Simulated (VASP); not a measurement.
# NiPt3 (Pm-3m) in VASP: further runs, part 2 of 2

VASP 6.6.1. Earlier steps stand in the parts before.

**3. Single point, PBEsol, collinear spin, ferromagnetic start (14.90 Å³/atom)**

This run uses another cell than the first one, of 14.90 Å³/atom.

INCAR reads:

```
PREC     = Accurate       # precision mode
ENCUT    = 520            # plane-wave cutoff, eV
EDIFF    = 1E-6           # SCF threshold, eV
ISMEAR   = -1             # smearing method
SIGMA    = 0.05           # smearing width, eV
LREAL    = F              # projectors in reciprocal space
LASPH    = T              # aspherical terms in the spheres
NELM     = 150            # most SCF steps
ALGO     = Fast           # electronic algorithm
ISIF     = 2              # what is computed and relaxed
LWAVE    = F              # write WAVECAR
LCHARG   = F              # write CHGCAR
ISPIN    = 2              # spin polarisation
MAGMOM   = 0 0 0 1        # initial moments
LORBIT   = 11             # projections on sites
LMAXMIX  = 4              # l up to which the mixer works
GGA      = PS             # functional
NBANDS   = 32             # bands
```

KPOINTS reads:

```
regular mesh
0
Gamma
  7 7 7
```

POSCAR reads:

```
NiPt3
1.0
    3.9057665834      0.0000000000      0.0000000000
    0.0000000000      3.9057665834      0.0000000000
    0.0000000000      0.0000000000      3.9057665834
Pt Ni
3 1
Direct
    0.5000000000      0.5000000000      0.0000000000
    0.5000000000      0.0000000000      0.5000000000
    0.0000000000      0.5000000000      0.5000000000
    0.0000000000      0.0000000000      0.0000000000
```

Potentials or basis: VASP PAW PBE potentials, release 64 (Pt, Ni).

Command:

```
$ cat potpaw_PBE.64/Pt/POTCAR potpaw_PBE.64/Ni/POTCAR > POTCAR
$ mpirun -np 1 vasp_std > vasp.out
```

OUTCAR:

```text
PREC = Accurate
   ENCUT = 520
   EDIFF = 1E-6
   ISMEAR = -1
   LREAL = F
   LASPH = T
   NELM = 150
   ISIF = 2
   ISPIN = 2
   LORBIT = 11
   GGA = PS

 ion  position               nearest neighbor table
   1  0.500  0.500  0.000-   2 2.76   3 2.76   4 2.76   2 2.76   3 2.76   2 2.76   4 2.76   2 2.76
                             3 2.76   4 2.76   3 2.76   4 2.76
   2  0.500  0.000  0.500-   1 2.76   3 2.76   4 2.76   1 2.76   4 2.76   1 2.76   3 2.76   1 2.76
                             3 2.76   4 2.76   4 2.76   3 2.76
   3  0.000  0.500  0.500-   1 2.76   2 2.76   4 2.76   1 2.76   4 2.76   2 2.76   4 2.76   4 2.76
                             1 2.76   2 2.76   1 2.76   2 2.76
   4  0.000  0.000  0.000-   1 2.76   2 2.76   3 2.76   2 2.76   3 2.76   1 2.76   3 2.76   3 2.76
[... 1629 lines left out ...]

 POSITION                                       TOTAL-FORCE (eV/Angst)
 -----------------------------------------------------------------------------------
      1.95288      1.95288      0.00000         0.000000      0.000000      0.000000
      1.95288      0.00000      1.95288         0.000000      0.000000      0.000000
      0.00000      1.95288      1.95288         0.000000      0.000000      0.000000
      0.00000      0.00000      0.00000         0.000000      0.000000      0.000000
 -----------------------------------------------------------------------------------
    total drift:                                0.000000      0.000000     -0.000000

  FREE ENERGIE OF THE ION-ELECTRON SYSTEM (eV)
  ---------------------------------------------------
  free  energy   TOTEN  =       -27.1580112780 eV

  energy  without entropy=      -27.1040162306  energy(sigma->0) =      -27.13101375

 total charge

# of ion       s       p       d       tot
------------------------------------------
    1        0.643   0.576   7.996   9.214
    2        0.643   0.576   7.996   9.214
    3        0.643   0.576   7.996   9.214
    4        0.380   0.382   8.292   9.054
--------------------------------------------------
tot          2.307   2.110  32.279  36.697

 magnetization (x)

# of ion       s       p       d       tot
------------------------------------------
    1       -0.003  -0.012   0.121   0.106
    2       -0.003  -0.012   0.121   0.106
    3       -0.003  -0.012   0.121   0.106
    4       -0.002  -0.002   0.656   0.651
--------------------------------------------------
tot         -0.012  -0.037   1.020   0.970
```

OSZICAR:

```text
N       E                     dE             d eps       ncg     rms          rms(c)
DAV:   1     0.274206091312E+03    0.27421E+03   -0.18343E+04  2608   0.134E+03
DAV:   2    -0.144952308835E+02   -0.28870E+03   -0.26794E+03  2744   0.312E+02
[... 12 lines left out ...]
RMM:  15    -0.271582969748E+02    0.15825E-03   -0.79910E-05  3077   0.603E-02    0.305E-01
RMM:  16    -0.271579916164E+02    0.30536E-03   -0.80386E-05  3024   0.508E-02    0.119E-01
RMM:  17    -0.271580245637E+02   -0.32947E-04   -0.16800E-05  2896   0.242E-02    0.104E-01
RMM:  18    -0.271580141774E+02    0.10386E-04   -0.19247E-05  2930   0.281E-02    0.349E-02
RMM:  19    -0.271580111012E+02    0.30762E-05   -0.70767E-06  2544   0.140E-02    0.429E-03
RMM:  20    -0.271580112780E+02   -0.17683E-06   -0.11617E-06  1647   0.621E-03
   1 F= -.27158011E+02 E0= -.27131014E+02  d E =-.539950E-01  mag=     0.9533
```

stdout:

```text
POSCAR found type information on POSCAR PtNi
 POSCAR found :  2 types and       4 ions
 scaLAPACK will be used
 -----------------------------------------------------------------------------
|                                                                             |
|                                                                             |
|     You enforced a specific xc type in the INCAR file but a different       |
|     I HOPE YOU KNOW WHAT YOU ARE DOING!                                     |
|                                                                             |
 -----------------------------------------------------------------------------

 LDA part: xc-table for (Slater+PW92), standard interpolation
 POSCAR, INCAR and KPOINTS ok, starting setup
 FFT: planning ... GRIDC
 FFT: planning ... GRID_SOFT
 FFT: planning ... GRID
 WAVECAR not read
 entering main loop
```

Run time: 64 s. Hardware: 1 thread of Intel Xeon 6975P-C (Granite Rapids), shared host; peak memory 0.22 GiB.

What came out:

```yaml
Free_energy: -27.1580 eV
Pressure: -14.9 GPa
Net_moment: 0.95 μB per cell
Site_moments: Pt +0.11; Ni +0.65 μB
Valence_electrons_inside_the_program's_atomic_spheres: Pt 9.21; Ni 9.05
```

Levels at points of the mesh, in eV from the Fermi level:
Spin up:
| k point | band 18 | band 19 | band 20 | band 21 | band 22 | band 23 |
| --- | --- | --- | --- | --- | --- | --- |
| (0.00, 0.00, 0.00) | 0.22 | 0.63 | 0.63 | 0.63 | 1.89 | 1.89 |
Spin down:
| k point | band 16 | band 17 | band 18 | band 19 | band 20 | band 21 | band 22 | band 23 | band 24 | band 25 |
| --- | --- | --- | --- | --- | --- | --- | --- | --- | --- | --- |
| (0.00, 0.00, 0.00) | 0.27 | 0.27 | 0.29 | 0.71 | 0.71 | 0.71 | 1.89 | 1.89 | 1.89 | 8.40 |

Caveat: the cell stands under tension; the PAW data sets were made with another functional, which shifts forces and pressure a little; spin-orbit coupling is left out, which moves the levels of the heavy elements.

**4. Single point, PBEsol, collinear spin, ferromagnetic start (15.18 Å³/atom)**

This run uses another cell than the first one, of 15.18 Å³/atom.

INCAR reads:

```
SYSTEM = NiPt3
PREC = Accurate
ENCUT = 520
EDIFF = 1E-7
ISMEAR = -1
SIGMA = 0.05
LREAL = .FALSE.
LASPH = .TRUE.
NELM = 150
ALGO = Fast
ISIF = 2
LWAVE = .FALSE.
LCHARG = .FALSE.
ISPIN = 2
MAGMOM = 0 0 0 1
LORBIT = 11
LMAXMIX = 4
GGA = PS
NBANDS = 32
```

KPOINTS reads:

```
Automatic mesh
0
G
  7 7 7
  0 0 0
```

POSCAR reads:

```
NiPt3
1.0
    3.9306447483      0.0000000000      0.0000000000
    0.0000000000      3.9306447483      0.0000000000
    0.0000000000      0.0000000000      3.9306447483
Pt Ni
3 1
Direct
    0.5000000000      0.5000000000      0.0000000000
    0.5000000000      0.0000000000      0.5000000000
    0.0000000000      0.5000000000      0.5000000000
    0.0000000000      0.0000000000      0.0000000000
```

Command:

```
$ cat potpaw_PBE.64/Pt/POTCAR potpaw_PBE.64/Ni/POTCAR > POTCAR
$ mpirun -np 1 vasp_std > vasp.out
```

Wall time 60 s (1 thread of Intel Xeon 6975P-C (Granite Rapids), shared host); peak memory 0.22 GiB.

It converged, with:

| Quantity | Value |
| --- | --- |
| Free energy | -27.0398 eV |
| Pressure | -18.3 GPa |
| Net moment | 0.99 μB per cell |
| Site moments | Pt +0.11; Ni +0.67 μB |
| Valence electrons inside the program's atomic spheres | Pt 9.17; Ni 9.02 |

Levels at points of the mesh, in eV from the Fermi level:
Spin up:
```csv
k point,band 18,band 19,band 20,band 21,band 22,band 23
"(0.00, 0.00, 0.00)",0.20,0.59,0.59,0.59,1.92,1.92
```
Spin down:
| k point | band 15 | band 16 | band 17 | band 18 | band 19 | band 20 | band 21 | band 22 | band 23 | band 24 |
| --- | --- | --- | --- | --- | --- | --- | --- | --- | --- | --- |
| (0.00, 0.00, 0.00) | 0.27 | 0.27 | 0.27 | 0.28 | 0.68 | 0.68 | 0.68 | 1.92 | 1.92 | 1.92 |

Caveat: the cell stands under tension; the PAW data sets were made with another functional, which shifts forces and pressure a little; spin-orbit coupling is left out, which moves the levels of the heavy elements.

**5. Overview**

| cell | gap on the mesh (eV) | pressure (GPa) | moment (μB) |
| --- | --- | --- | --- |
| a = 3.881 Å, 4 atoms | none | -11.0 | 0.92 |
| a = 3.906 Å, 4 atoms | none | -14.9 | 0.95 |
| a = 3.931 Å, 4 atoms | none | -18.3 | 0.99 |

Alike in all rows: task single point; level PBEsol; potentials or basis VASP PAW PBE potentials, release 64 (Pt, Ni); spin collinear, ferromagnetic start; k mesh 7 × 7 × 7; cutoff (eV) 520; smearing fermi-dirac 0.05 eV.

Caveats: the cell stands under tension; the PAW data sets were made with another functional, which shifts forces and pressure a little; spin-orbit coupling is left out, which moves the levels of the heavy elements.

Total energies depend on the potentials used, so only differences within one code and one set of settings carry meaning.
